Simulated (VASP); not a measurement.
# Si (I4_1/amd) in VASP: notebook, part 2 of 2

VASP 6.6.1. The steps go on from the part before.

## (3) Relaxation of shape and atoms at fixed volume, PBE (10.43 Å³/atom)

This run uses another cell than the first one, of 10.43 Å³/atom.

The input, INCAR:

```
SYSTEM = Si
PREC = Accurate
ENCUT = 600
EDIFF = 1E-6
ISMEAR = 0
SIGMA = 0.05
LREAL = .FALSE.
LASPH = .TRUE.
NELM = 80
ALGO = Normal
ISIF = 4
LWAVE = .FALSE.
LCHARG = .FALSE.
GGA = PE
IBRION = 2
NSW = 60
EDIFFG = -0.01
```

The input, KPOINTS:

```
regular mesh
0
G
  22 22 22
  0 0 0
```

The input, POSCAR:

```
Si
1.0
   -2.1350505047      2.1350505047      1.1443978645
    2.1350505047     -2.1350505047      1.1443978645
    2.1350505047      2.1350505047     -1.1443978645
Si
2
Direct
    0.2500000000      0.7500000000      0.5000000000
    0.5000000000      0.5000000000      0.0000000000
```

Potentials or basis: VASP PAW PBE potentials, release 64 (Si).

Command:

```bash
$ cat potpaw_PBE.64/Si/POTCAR > POTCAR
$ mpirun -np 1 vasp_std > vasp.out
```

OUTCAR:

```text
SYSTEM = Si
   PREC = Accurate
   ENCUT = 600
   EDIFF = 1E-6
   ISMEAR = 0
   LREAL = .FALSE.
   LASPH = .TRUE.
   NELM = 80
   ISIF = 4
   GGA = PE
   IBRION = 2
   NSW = 60
   EDIFFG = -0.01

 ion  position               nearest neighbor table
   1  0.250  0.750  0.500-   2 2.21   2 2.21   2 2.21   2 2.21   2 2.74   2 2.74   2 2.74   2 2.74

   2  0.500  0.500  0.000-   1 2.21   1 2.21   1 2.21   1 2.21   1 2.74   1 2.74   1 2.74   1 2.74

  LATTYP: Found a body centered tetragonal cell.
 ALAT       =     4.2701010094
 C/A-ratio  =     0.5360050556

  Lattice vectors:

 A1 = (  -2.1350505047,   2.1350505047,   1.1443978645)
 A2 = (   2.1350505047,  -2.1350505047,   1.1443978645)
 A3 = (   2.1350505047,   2.1350505047,  -1.1443978645)

Analysis of symmetry for initial positions (statically):
=====================================================================
 Subroutine PRICEL returns:
 Original cell was already a primitive cell.

 Routine SETGRP: Setting up the symmetry group for a
 body centered tetragonal supercell.

 Subroutine GETGRP returns: Found 16 space group operations
 (whereof  8 operations were pure point group operations)
 out of a pool of 16 trial point group operations.

The static configuration has the point symmetry D_2d.
 The point group associated with its full space group is D_4h.

Analysis of symmetry for dynamics (positions and initial velocities):
=====================================================================
 Subroutine PRICEL returns:
 Original cell was already a primitive cell.

 Routine SETGRP: Setting up the symmetry group for a
 body centered tetragonal supercell.

 Subroutine GETGRP returns: Found 16 space group operations
 (whereof  8 operations were pure point group operations)
 out of a pool of 16 trial point group operations.

The dynamic configuration has the point symmetry D_2d.
 The point group associated with its full space group is D_4h.

 Subroutine INISYM returns: Found 16 space group operations
 (whereof  8 operations are pure point group operations),
[... 127 lines left out ...]
 conjugate gradient relaxation of ions
 non-spin polarized calculation
 Gauss-broadening in eV      SIGMA  =   0.05
  energy-cutoff  :      600.00
  volume of cell :       20.87
 maximum number of plane-waves:       717
 NGX is ok and might be reduce to    28
   NGX = 13   NGY = 13   NGZ = 13

--------------------------------------- Ionic step        1  -------------------------------------------

 number of electron       8.0000000 magnetization

 Free energy of the ion-electron system (eV)
  ---------------------------------------------------
  ext. energy  EPLUGINS =         0.00000000
  ---------------------------------------------------
  free energy    TOTEN  =        -8.18869023 eV

  energy without entropy =       -8.18800412  energy(sigma->0) =       -8.18834718

------------------------ aborting loop because EDIFF is reached ----------------------------------------

  FORCE on cell =-STRESS in cart. coord.  units (eV):
  Direction    XX          YY          ZZ          XY          YZ          ZX
  --------------------------------------------------------------------------------------
  -------------------------------------------------------------------------------------
  Total       12.3494700     12.3494700     12.1613335      0.0000000      0.0000000      0.0000000
  in kB      948.2122565    948.2122565    933.7668346      0.0000000      0.0000000      0.0000000
  external PRESSURE =     943.3971158 kB  Pullay stress =       0.0000000 kB
[... 59 lines left out ...]
--------------------------------------- Ionic step        3  -------------------------------------------

 number of electron       8.0000000 magnetization

 Free energy of the ion-electron system (eV)
  ---------------------------------------------------
  ext. energy  EPLUGINS =         0.00000000
  ---------------------------------------------------
  free energy    TOTEN  =        -8.18880447 eV

  energy without entropy =       -8.18810628  energy(sigma->0) =       -8.18845537

 E-fermi :  14.7128     XC(G=0): -12.5033

 val. band max:       14.7080565751   @ k =   0.1364   0.1364   0.0000
 cond. band min:      14.7179322028   @ k =   0.1364   0.1364   0.0455
 fundamental gap:      0.0098756277
 Fermi energy:        14.7127533617

 k-point     1 :       0.0000    0.0000    0.0000
  band No.  band energies     occupation
      1      -2.7905      2.00000
      2      11.1512      2.00000
      3      11.1512      2.00000
      4      13.4324      2.00000
      5      14.2389      2.00000
      6      23.0718      0.00000
      7      25.7040      0.00000
      8      26.9035      0.00000
[... 243 lines left out ...]
 k-point    24 :      -0.4545    0.0455    0.0000
  band No.  band energies     occupation
      1       3.3796      2.00000
      2       8.7992      2.00000
      3      10.6902      2.00000
      4      11.8643      2.00000
      5      14.9518      0.00000
      6      16.1913      0.00000
      7      20.0378      0.00000
      8      22.2737      0.00000

 [... further k-points ...]
[... 5 lines left out ...]
  --------------------------------------------------------------------------------------
  -------------------------------------------------------------------------------------
  Total       12.2830996     12.2830996     12.2825413      0.0000000      0.0000000      0.0000000
  in kB      943.1162346    943.1162346    943.0733679      0.0000000      0.0000000      0.0000000
  external PRESSURE =     943.1019457 kB  Pullay stress =       0.0000000 kB
[... 17 lines left out ...]
  FREE ENERGIE OF THE ION-ELECTRON SYSTEM (eV)
  ---------------------------------------------------
  free  energy   TOTEN  =        -8.1888044683 eV

  energy  without entropy=       -8.1881062771  energy(sigma->0) =       -8.18845537

 reached required accuracy - stopping structural energy minimisation
```

OSZICAR:

```text
N       E                     dE             d eps       ncg     rms          rms(c)
DAV:   1     0.862847178879E+01    0.86285E+01   -0.41366E+03 13376   0.978E+02
DAV:   2    -0.808458399903E+01   -0.16713E+02   -0.16155E+02 18840   0.896E+01
[... 14 lines left out ...]
   2 F= -.81885683E+01 E0= -.81881867E+01  d E =0.121949E-03
       N       E                     dE             d eps       ncg     rms          rms(c)
DAV:   1    -0.818888047581E+01   -0.31272E-03   -0.48960E-03 20400   0.440E-01    0.501E-02
DAV:   2    -0.818882697025E+01    0.53506E-04   -0.96956E-05 16784   0.864E-02    0.255E-02
DAV:   3    -0.818880428140E+01    0.22689E-04   -0.60304E-05 20760   0.473E-02    0.221E-03
DAV:   4    -0.818880446829E+01   -0.18689E-06   -0.19140E-06 13800   0.134E-02
   3 F= -.81888045E+01 E0= -.81884554E+01  d E =-.114237E-03
```

Run time: 6.9 min. Hardware: 1 thread of Intel Xeon 8259CL, shared host; peak memory 0.27 GiB.

What came out:

| Quantity | Value |
| --- | --- |
| Free energy | -8.1888 eV |
| Energy gained by relaxing | 0.1 meV/atom |
| Ionic steps | 3 |
| Pressure after relaxing | 94.3 GPa |
| Band gap on the k mesh | zero (bands 4 and 5 overlap by 8.67 eV) |

The path:
```
step  energy change (eV)  largest force (eV/Å)  pressure (GPa)  volume (Å³)
   1              0.0000                0.0000           94.34        20.87
   2              0.0001                0.0000           94.28        20.87
   3             -0.0001                0.0000           94.31        20.87
```

Final structure:
```cif
data_structure
_symmetry_space_group_name_H-M 'P 1'
_symmetry_Int_Tables_number 1
_cell_length_a 3.2302
_cell_length_b 3.2302
_cell_length_c 3.2302
_cell_angle_alpha 97.193
_cell_angle_beta 97.193
_cell_angle_gamma 138.555
_cell_volume 20.87
loop_
_atom_site_label
_atom_site_type_symbol
_atom_site_fract_x
_atom_site_fract_y
_atom_site_fract_z
_atom_site_occupancy
Si1 Si 0.25000 0.75000 0.50000 1
Si2 Si 0.50000 0.50000 0.00000 1
```

## (4) Relaxation of shape and atoms at fixed volume, PBE (14.12 Å³/atom)

This run uses another cell than the first one, of 14.12 Å³/atom.

The input, INCAR:

```
SYSTEM = Si
  ALGO = Normal
  EDIFF = 1E-7
  EDIFFG = -0.01
  ENCUT = 600
  GGA = PE
  IBRION = 2
  ISIF = 4
  ISMEAR = 0
  LASPH = .TRUE.
  LCHARG = .FALSE.
  LREAL = .FALSE.
  LWAVE = .FALSE.
  NELM = 60
  NSW = 60
  PREC = Accurate
  SIGMA = 0.05
```

The input, KPOINTS:

```
k-points
0
G
  20 20 20
  0 0 0
```

The input, POSCAR:

```
Si
1.0
   -2.3415508663      2.3415508663      1.2872564178
    2.3415508663     -2.3415508663      1.2872564178
    2.3415508663      2.3415508663     -1.2872564178
Si
2
Direct
    0.2500000000      0.7500000000      0.5000000000
    0.5000000000      0.5000000000      0.0000000000
```

Command:

```bash
$ cat potpaw_PBE.64/Si/POTCAR > POTCAR
$ mpirun -np 1 vasp_std > vasp.out
```

Run time: 5.1 min. Hardware: 1 thread of Intel Xeon 8259CL, shared host; peak memory 0.27 GiB.

The run converged. Its results:

```
Free energy               : -10.1913 eV
Energy gained by relaxing : 0.1 meV/atom
Ionic steps               : 2
Pressure after relaxing   : 10.8 GPa
Band gap on the k mesh    : zero (bands 4 and 5 overlap by 6.94 eV)
```

Stress tensor (GPa, compression positive):
```
10.85  0.00  0.00
 0.00 10.85  0.00
 0.00  0.00 10.77
```

The path:
| step | energy change (eV) | largest force (eV/Å) | pressure (GPa) | volume (Å³) |
| --- | --- | --- | --- | --- |
| 1 | 0.0000 | 0.0000 | 10.87 | 28.23 |
| 2 | -0.0002 | 0.0000 | 10.82 | 28.23 |

Final structure:
```
Si
1.0
    -2.34421    2.34421    1.28434
     2.34421   -2.34421    1.28434
     2.34421    2.34421   -1.28434
Si
2
Direct
  0.25000 0.75000 0.50000
  0.50000 0.50000 0.00000
```

Levels at points of the mesh, in eV from the Fermi level:
| k point | band 1 | band 2 | band 3 | band 4 | band 5 | band 6 | band 7 | band 8 |
| --- | --- | --- | --- | --- | --- | --- | --- | --- |
| (0.00, 0.00, 0.00) | -14.42 | -2.69 | -2.69 | -1.88 | 1.23 | 7.83 | 9.48 | 9.48 |
| (0.50, 0.00, 0.00) | -7.74 | -7.14 | -2.27 | -1.80 | -1.35 | 0.89 | 4.83 | 5.65 |
| (0.50, 0.50, 0.00) | -11.18 | -11.18 | 0.24 | 0.24 | 2.61 | 2.61 | 9.10 | 9.10 |
| (0.50, 0.50, 0.50) | -8.59 | -8.59 | -7.28 | -7.28 | 6.24 | 6.24 | 13.91 | 13.91 |

## (5) Relaxation of shape and atoms at fixed volume, PBE (15.96 Å³/atom)

This run uses another cell than the first one, of 15.96 Å³/atom.

The input, INCAR:

```
PREC = Accurate
ENCUT = 600
EDIFF = 1E-7
ISMEAR = 0
SIGMA = 0.05
LREAL = False
LASPH = True
NELM = 60
ALGO = Normal
ISIF = 4
LWAVE = False
LCHARG = False
GGA = PE
IBRION = 2
NSW = 60
EDIFFG = -0.01
```

The input, KPOINTS:

```
Automatic mesh
0
Gamma
  20 20 20
```

The input, POSCAR:

```
Si
1.0
   -2.4354743394      2.4354743394      1.3450878647
    2.4354743394     -2.4354743394      1.3450878647
    2.4354743394      2.4354743394     -1.3450878647
Si
2
Direct
    0.2500000000      0.7500000000      0.5000000000
    0.5000000000      0.5000000000      0.0000000000
```

Command:

```bash
$ cat potpaw_PBE.64/Si/POTCAR > POTCAR
$ mpirun -np 1 vasp_std > vasp.out
```

Wall time 2.7 min (1 thread of Intel Xeon 6975P-C (Granite Rapids), shared host); peak memory 0.3 GiB.

Results (log left out):

```
Free energy               : -10.2523 eV
Energy gained by relaxing : 0.2 meV/atom
Ionic steps               : 3
Pressure after relaxing   : -3.9 GPa
Band gap on the k mesh    : zero (bands 4 and 5 overlap by 6.21 eV)
```

The path:
| step | energy change (eV) | largest force (eV/Å) | pressure (GPa) | volume (Å³) |
| --- | --- | --- | --- | --- |
| 1 | 0.0000 | 0.0000 | -3.96 | 31.91 |
| 2 | -0.0003 | 0.0000 | -3.91 | 31.91 |
| 3 | -0.0003 | 0.0000 | -3.87 | 31.91 |

Final structure:
```yaml
crystal:
  lattice:
    - [-2.43076, 2.43076, 1.35031]
    - [2.43076, -2.43076, 1.35031]
    - [2.43076, 2.43076, -1.35031]
  atoms:
    - { symbol: Si, position: [0.25000, 0.75000, 0.50000] }
    - { symbol: Si, position: [0.50000, 0.50000, 0.00000] }
```

Levels at points of the mesh, in eV from the Fermi level:
```
           k point  band 2  band 3  band 4  band 5  band 6  band 7
(0.00, 0.00, 0.00)   -2.37   -2.37   -2.12    1.78    7.32    8.53
(0.50, 0.00, 0.00)   -6.53   -2.04   -1.68   -1.64    1.26    4.27
(0.50, 0.50, 0.00)  -10.35    0.37    0.37    2.52    2.52    7.86
(0.50, 0.50, 0.50)   -8.12   -6.47   -6.47    5.51    5.51   12.34
```

## (6) Overview

```csv
cell,k mesh,gap on the mesh (eV),pressure (GPa)
"relaxed from a = 3.503 Å, angles 97.5, 97.5, 137.7°, 2 atoms",20 × 20 × 20,none,18.3
"relaxed from a = 3.229 Å, angles 97.2, 97.2, 138.5°, 2 atoms",22 × 22 × 22,none,94.3
"relaxed from a = 3.553 Å, angles 97.5, 97.5, 137.5°, 2 atoms",20 × 20 × 20,none,10.8
"relaxed from a = 3.698 Å, angles 97.6, 97.6, 137.3°, 2 atoms",20 × 20 × 20,none,-3.9
```

Alike in all rows: task relaxation of shape and atoms at fixed volume; level PBE; potentials or basis VASP PAW PBE potentials, release 64 (Si); no spin polarisation; cutoff (eV) 600; smearing gaussian 0.05 eV.

Total energies depend on the potentials used, so only differences within one code and one set of settings carry meaning.
